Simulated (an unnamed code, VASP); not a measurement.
# KIrCl3 in two plane-wave programs

Wanted: the spread between two codes on one cell, functional and k mesh. The cell is taken from a series of runs on this material, whose earlier steps may have relaxed, scaled, displaced or heated it; both programs get it as it stands.

Method: plane waves, with VASP 6.6.1 beside it; PBE, in the unnamed code.

The structure was built from a prototype and need not be the compound's stable phase.

**1. The structure**

The structure is cubic, space group Pm-3m (No. 221). Conventional cell: a = 5.170 Å, b = 5.170 Å, c = 5.170 Å, α = 90.00°, β = 90.00°, γ = 90.00°. Ir has 6 Cl at 2.59 Å nearest. K has 12 Cl at 3.66 Å nearest. Cl has 2 Ir at 2.59 Å and 4 K at 3.66 Å nearest. As first built, before any earlier steps moved the atoms or strained the cell (in the runner's words): all Co replaced by Ir and F replaced by Cl in the Pm-3m structure of KCoF3. Farther neighbours and most contacts between anions are not listed.

**2. The unnamed code: relaxation of cell and atoms, PBE**

The unnamed code runs on its default PAW (the set named soft_2) files.

The relaxed volume is the usual yardstick between codes: in a stiff, nearly cubic crystal its relative difference is about their pressure difference at one cell divided by the bulk modulus.

Input file input.yaml:

```yaml
crystal:
  lattice:
    - [5.17017, 0.0, 0.0]
    - [0.0, 5.17017, 0.0]
    - [0.0, 0.0, 5.17017]
  atoms:
    - { symbol: Ir, position: [0.5, 0.5, 0.5] }
    - { symbol: K, position: [0.0, 0.0, 0.0] }
    - { symbol: Cl, position: [0.5, 0.5, 0.0] }
    - { symbol: Cl, position: [0.5, 0.0, 0.5] }
    - { symbol: Cl, position: [0.0, 0.5, 0.5] }
kpoints:
  mp_grid: { grid: [5, 5, 5] }
scf:
  occupations: { method: fermi_dirac, width: 0.05 }
hamiltonian:
  xc: pbe
  pseudopotentials: { kind: paw }
output:
  forces: true
  stress: true
relax:
  f_tol: 0.02
  max_steps: 50
  cell: {}
```

Command:

```console
$ dft run input.yaml --threads 2 --pin off --max-ram 5120MiB --backend cpu --events-out ev --progress --plain --runs-dir out
```

Numbers of over 12 decimals in the logs are rounded to 6 here.

Output:

```text
Engine: dft, x86_64-unknown-linux-gnu
Pseudopotentials: kind: paw
Pseudopotential: Ir, paw, valence charge 17, recommended cutoff 420 eV (normal), Ir.paw
Pseudopotential: K, paw, valence charge 9, recommended cutoff 420 eV (normal), K.paw
Pseudopotential: Cl, paw, valence charge 7, recommended cutoff 420 eV (normal), Cl.paw
Functional definition: PBE
  parameter kappa = 0.804
  parameter beta = 0.066725
  exchange = pbe_x(kappa = kappa, mu = beta*pi^2/3)
  correlation = pbe_c(beta = beta)
Crystal: 5 atoms, lattice volume = 138.202 Å³
Basis set: ecut = 420 eV, 2721 PW (Γ), exchange–correlation on 72×72×72 points (8 copies of the dense FFT grid, shifted against one another)
Bands: 29, of which v1, the nominal top of the filled ones, is band 24 counted from 1 (23 counted from 0)
Symmetry: 48 space group operations
Space group: Pm-3m (ITA 221), of the structure as read, at distance tolerance 5.2e-5 Å
k-points: 10 of 125
Non-local potential: Ir, projectors of the file, l = 0: 3, l = 1: 2, l = 2: 2, l = 3: 1
Non-local potential: K, projectors of the file, l = 0: 3, l = 1: 2, l = 2: 2
Non-local potential: Cl, projectors of the file, l = 0: 2, l = 1: 2, l = 2: 2
PAW form: soft (Blöchl's): semilocal exchange-correlation on the pseudo side does not see the compensation charge
PAW one-centre angular grid: Ir, 590 points (default); XC on 64 Gauss nodes
PAW one-centre angular grid: K, 110 points (default); XC on 64 Gauss nodes
PAW one-centre angular grid: Cl, 110 points (default); XC on 64 Gauss nodes
Initial density: superposition of atomic densities (neutral atoms: chi_scale 0, normalization atom), corrected by the library's trained network
Initial wavefunctions: pseudopotential atomic-orbital guess
Functional: x = pbe(κ = 0.804, μ = 0.219515), c = pbe(β = 0.066725)
SCF iter   1: F=—  HF=-16714.816543 eV  |F-HF|=—  |Δ(HF+E_count)|=         —  Δρ=6.37e-3  dr2=2.46e-2  ethr=1.77e-3  ⟨swp⟩=6.5  Hψ=1302  notcnv=0
preconditioner: auto → LDOS  [insulator: Δε(μ)=0.402 eV  Ē_g=10.803 eV  σ=0.050 eV  W_gap=0.60  n_scr=26 (ndim 8)  ℏωp=19.2 eV  f_vac=0.093  D(μ)=2.96/eV (n_scr^D=18)  ε∞_Penn≈4.2  β→1.0]
SCF iter   2: F=—  HF=-16714.813504 eV  |F-HF|=—  |Δ(HF+E_count)|=   3.04e-3  Δρ=1.07e-3  dr2=1.19e-3  ethr=5.23e-5  ⟨swp⟩=2.5  Hψ=586  notcnv=0  defer=4
SCF iter   3: F=—  HF=-16714.813416 eV  |F-HF|=—  |Δ(HF+E_count)|=   8.75e-5  Δρ=3.43e-4  dr2=2.29e-4  ethr=2.54e-6  ⟨swp⟩=3.0  Hψ=584  notcnv=0  defer=4
SCF iter   4: F=—  HF=-16714.813375 eV  |F-HF|=—  |Δ(HF+E_count)|=   4.09e-5  Δρ=1.57e-4  dr2=5.01e-5  ethr=4.86e-7  ⟨swp⟩=2.1  Hψ=470  notcnv=0  defer=4
SCF iter   5: F=—  HF=-16714.813357 eV  |F-HF|=—  |Δ(HF+E_count)|=   1.78e-5  Δρ=1.45e-5  dr2=2.57e-7  ethr=1.07e-7  ⟨swp⟩=2.0  Hψ=434  notcnv=0  defer=4
SCF iter   6: F=-16714.813358 eV  HF=-16714.813358 eV  |F-HF|=1.89e-8  |Δ(HF+E_count)|=   2.53e-7  Δρ=2.35e-6  dr2=4.15e-9  ethr=2.13e-10  ⟨swp⟩=4.0  Hψ=997  notcnv=0
SCF 1 converged in 6 iterations: F = -16714.813358 eV  dr2 = 4.15e-9
  greatest PAW one-centre occupation: 1.000 electrons in one spin orbital (limit 2), on the Ir atom at site 0 (counted from 0), in its partial waves of l = 0
relax step   1: F+E_penalty+E_count = -16714.81335764 eV  Δ(F+E_penalty+E_count) = +0.000e0 eV  max|allowed force component| = 5.480e-29 eV/Å  Δτ_max = 0.0000 Å  P = -5.615 GPa  Ω = 138.202 Å³  (6 SCF iters, dr2 threshold 1.00e-7 eV, accepted)
[...]
relax step   2: F+E_penalty+E_count = -16715.21507216 eV  Δ(F+E_penalty+E_count) = -4.017e-1 eV  max|allowed force component| = 3.371e-29 eV/Å  Δτ_max = 0.0000 Å  P = -1.454 GPa  Ω = 121.460 Å³  energy of the carried Pulay correction = +9.949e-4 eV  (6 SCF iters, dr2 threshold 5.00e-7 eV, accepted)
[...]
relax step   3: F+E_penalty+E_count = -16715.22930436 eV  Δ(F+E_penalty+E_count) = -1.423e-2 eV  max|allowed force component| = 4.499e-29 eV/Å  Δτ_max = 0.0000 Å  P = +0.637 GPa  Ω = 116.536 Å³  energy of the carried Pulay correction = +1.313e-3 eV  (5 SCF iters, dr2 threshold 5.00e-7 eV, accepted)
[...]
relax step   4: F+E_penalty+E_count = -16715.23190922 eV  Δ(F+E_penalty+E_count) = -2.605e-3 eV  max|allowed force component| = 1.121e-28 eV/Å  Δτ_max = 0.0000 Å  P = -0.010 GPa  Ω = 117.929 Å³  energy of the carried Pulay correction = +1.221e-3 eV  (5 SCF iters, dr2 threshold 5.00e-7 eV, accepted)
[...]
relax step   5: F+E_penalty+E_count = -16715.23012280 eV  Δ(F+E_penalty+E_count) = +1.786e-3 eV  max|allowed force component| = 6.968e-29 eV/Å  Δτ_max = 0.0000 Å  P = -0.003 GPa  Ω = 117.929 Å³  stress off target by 2.80e-3 GPa  SCF on the basis re-selected at this cell (its energy is not comparable with the rows above)  (5 SCF iters)
basis re-selected at this cell: Δ(F+E_penalty+E_count) = +1.786e-3 eV, ΔP = +0.007 GPa vs the last step (what re-selecting the basis moved, of the pressure what is left beyond the Pulay correction that the steps carried, after the strain that the cell walked since its last selection, with what the two solves' SCF thresholds leave and, on support functions, any second-order correction that the steps lacked; it is no m [...]
SCF converged after 5 iterations
Free energy (F): -16715.230123 eV
Harris-Foulkes:  -16715.230123 eV  (|F-HF|=3.64e-12)
Internal energy: -16715.213307 eV  (E = F + TS)
E sigma→0 (E₀):  -16715.221715 eV
Entropy (-TS):   -0.016816 eV (-3.363 meV/atom)
Fermi energy:    6.637106 eV
--- Per-component energies (eV) ---
  E_band       = -476.842855
  E_kinetic    = 1364.481733
  E_local      = -3779.557446  (includes V_loc(G=0)·N_el)
  E_nonlocal   = 172.721851
  E_hartree    = 1423.936727
  E_xc         = -723.475999
  E_vxc        = -829.652241  (∫ρ·V_xc dr)
  E_paw        = -11984.089942  (= ΣΔE_a)
  E_vpaw       = -252.710439  (= ΣTr[D̂ρ^β])
  E_aug_tail   = 0.000334  (compensation charges beyond the density's cutoff)
  E_ewald      = -3189.230564
  E_smearing   = -0.016816  (= −TS)
  E_closure    = 0.000000  (closes the sum)
  Σ components = -16715.230123   (vs F -16715.230123, Δ=0.00e0)
--- Forces (eV/Å), atoms counted from 1 ---
  atom   1  Ir     0.00000000     0.00000000     0.00000000
  atom   2  K      0.00000000    -0.00000000     0.00000000
  atom   3  Cl    -0.00000000    -0.00000000     0.00000000
  atom   4  Cl    -0.00000000    -0.00000000     0.00000000
  atom   5  Cl    -0.00000000    -0.00000000    -0.00000000
  max |Σ_I F_I| component: 7.23e-29 eV/Å
--- Stress (GPa, compression-positive) ---
       -0.002800      -0.000000      -0.000000
       -0.000000      -0.002800      -0.000000
       -0.000000      -0.000000      -0.002800
  P = ⅓ Tr σ = -0.0028 GPa (-0.028 kbar)
--- Relaxed structure (4 steps of the walk, 4 accepted, 1 SCFs on fresh bases) ---
  F+E_penalty+E_count = -16715.23012280 eV   max|allowed force component| = 6.968e-29 eV/Å   (the final SCF, on the basis selected at the relaxed cell)
  cell:  # Å, volume = 117.9295 Å³
    - [4.903890, 0, 0]
    - [0, 4.903890, 0]
    - [0, 0.0, 4.903890]
  atoms:
    - { symbol: Ir, position: [0.500000, 0.500000, 0.500000] }
    - { symbol: K, position: [0, 0, 0] }
    - { symbol: Cl, position: [0.500000, 0.500000, 0] }
    - { symbol: Cl, position: [0.500000, 0, 0.500000] }
    - { symbol: Cl, position: [0, 0.500000, 0.500000] }
```

Wall time 6.2 s (2 threads of Intel Xeon Platinum 8375C at 2.90GHz (Ice Lake), shared host); peak memory 0.47 GiB.

In the SCF lines HF is the Harris–Foulkes energy and dr2 the Hartree energy of the density residual, in eV; the loop may stop once dr2 is under the threshold and the program's other checks hold. Hψ counts applications of the Hamiltonian.

**3. VASP: relaxation of cell and atoms, PBE**

The same cell, functional, mesh and smearing now go to VASP, with its own data sets.

Lines of VASP's logs that name or quote its potential files are left out.

Input file INCAR:

```
PREC     = Accurate       # precision mode
ENCUT    = 600            # plane-wave cutoff, eV
EDIFF    = 1E-6           # SCF threshold, eV
ISMEAR   = -1             # smearing method
SIGMA    = 0.05           # smearing width, eV
LREAL    = F              # projectors in reciprocal space
LASPH    = T              # aspherical terms in the spheres
NELM     = 80             # most SCF steps
ALGO     = Normal         # electronic algorithm
ISIF     = 3              # what is computed and relaxed
LWAVE    = F              # write WAVECAR
LCHARG   = F              # write CHGCAR
GGA      = PE             # functional
IBRION   = 2              # ionic algorithm
NSW      = 70             # ionic steps
EDIFFG   = -0.02          # ionic threshold
```

Input file POSCAR:

```
KIrCl3
1.0
    5.1701700000      0.0000000000      0.0000000000
    0.0000000000      5.1701700000      0.0000000000
    0.0000000000      0.0000000000      5.1701700000
Ir K Cl
1 1 3
Direct
    0.5000000000      0.5000000000      0.5000000000
    0.0000000000      0.0000000000      0.0000000000
    0.5000000000      0.5000000000      0.0000000000
    0.5000000000      0.0000000000      0.5000000000
    0.0000000000      0.5000000000      0.5000000000
```

Input file KPOINTS:

```
regular mesh
0
Gamma
  5 5 5
```

The projector-augmented-wave data sets are Ir, K_sv and Cl (PBE family, release 64).

Command:

```console
$ mpirun -np 1 vasp_std > vasp.out
```

Output:

```text
[banner, memory and clock lines left out]
POSCAR found type information on POSCAR IrK Cl
 POSCAR found :  3 types and       5 ions
 LDA part: xc-table for (Slater+PW92), standard interpolation
 POSCAR, INCAR and KPOINTS ok, starting setup
 FFT: planning ... GRIDC
 FFT: planning ... GRID_SOFT
 FFT: planning ... GRID
 WAVECAR not read
 entering main loop
N       E                     dE             d eps       ncg     rms          rms(c)
DAV:   1     0.353031090169E+03    0.35303E+03   -0.18386E+04   460   0.167E+03
DAV:   2     0.164210570919E+02   -0.33661E+03   -0.33009E+03   561   0.371E+02
DAV:   3    -0.180678021043E+02   -0.34489E+02   -0.33747E+02   644   0.111E+02
DAV:   4    -0.194636612785E+02   -0.13959E+01   -0.13788E+01   754   0.208E+01
DAV:   5    -0.194855859567E+02   -0.21925E-01   -0.21917E-01   630   0.273E+00    0.106E+01
DAV:   6    -0.186608282586E+02    0.82476E+00   -0.37677E+00   661   0.146E+01    0.701E+00
DAV:   7    -0.186324295819E+02    0.28399E-01   -0.31207E-01   638   0.517E+00    0.384E+00
DAV:   8    -0.186331358230E+02   -0.70624E-03   -0.44201E-02   544   0.155E+00    0.382E-01
DAV:   9    -0.186337345536E+02   -0.59873E-03   -0.53497E-03   731   0.500E-01    0.162E-01
DAV:  10    -0.186339207333E+02   -0.18618E-03   -0.95102E-04   523   0.232E-01    0.647E-02
DAV:  11    -0.186339617899E+02   -0.41057E-04   -0.19412E-04   641   0.103E-01    0.237E-02
DAV:  12    -0.186339670982E+02   -0.53083E-05   -0.22855E-05   619   0.300E-02    0.656E-03
DAV:  13    -0.186339675483E+02   -0.45015E-06   -0.24087E-06   477   0.114E-02
   1 F= -.18633968E+02 E0= -.18621243E+02  d E =-.186340E+02
       N       E                     dE             d eps       ncg     rms          rms(c)
DAV:   1    -0.239271031160E+02   -0.52931E+01   -0.13337E+02   496   0.100E+02    0.169E+01
DAV:   2    -0.197672032397E+02    0.41599E+01   -0.10350E+01   531   0.251E+01    0.501E+00
DAV:   3    -0.190301239665E+02    0.73708E+00   -0.25039E+00   649   0.969E+00    0.305E+00
DAV:   4    -0.190281061726E+02    0.20178E-02   -0.13167E-01   788   0.190E+00    0.158E+00
DAV:   5    -0.190355239508E+02   -0.74178E-02   -0.17037E-02   786   0.533E-01    0.347E-01
DAV:   6    -0.190368274944E+02   -0.13035E-02   -0.27814E-03   761   0.254E-01    0.104E-01
DAV:   7    -0.190368428181E+02   -0.15324E-04   -0.14401E-04   604   0.109E-01    0.528E-02
DAV:   8    -0.190368550255E+02   -0.12207E-04   -0.26554E-05   651   0.392E-02    0.136E-02
DAV:   9    -0.190368573380E+02   -0.23125E-05   -0.30415E-06   457   0.159E-02    0.427E-03
DAV:  10    -0.190368573358E+02    0.22610E-08   -0.47170E-07   370   0.555E-03
   2 F= -.19036857E+02 E0= -.19028093E+02  d E =-.402890E+00
       N       E                     dE             d eps       ncg     rms          rms(c)
DAV:   1    -0.190775535309E+02   -0.40696E-01   -0.10244E+00   544   0.882E+00    0.131E+00
DAV:   2    -0.190461010442E+02    0.31452E-01   -0.78484E-02   601   0.225E+00    0.503E-01
DAV:   3    -0.190401371002E+02    0.59639E-02   -0.19348E-02   644   0.865E-01    0.316E-01
DAV:   4    -0.190401785270E+02   -0.41427E-04   -0.10988E-03   765   0.163E-01    0.141E-01
DAV:   5    -0.190402578309E+02   -0.79304E-04   -0.12727E-04   787   0.452E-02    0.276E-02
DAV:   6    -0.190402720559E+02   -0.14225E-04   -0.16658E-05   706   0.212E-02    0.861E-03
DAV:   7    -0.190402726232E+02   -0.56725E-06   -0.88721E-07   364   0.102E-02
   3 F= -.19040273E+02 E0= -.19031820E+02  d E =-.406305E+00
[... lines that VASP prints between these steps are left out, but for these:]
 reached required accuracy - stopping structural energy minimisation
```

(Part 1 of 2 ends here.)

[Lines on the potential files, build, host, timing and source positions are cut from VASP's logs without a mark.]

[Logs are printed without paths, hosts, clocks, repeated set-up lines and the standing remarks that a program may print on its own settings, such as how far it seeks lower states.]

[Hosts, paths, dates, database ids (printed as entryN), source tags and the programs' standing remarks are cut or masked in the printed files.]

[VASP runs that did not converge can be left out without a line of their own.]
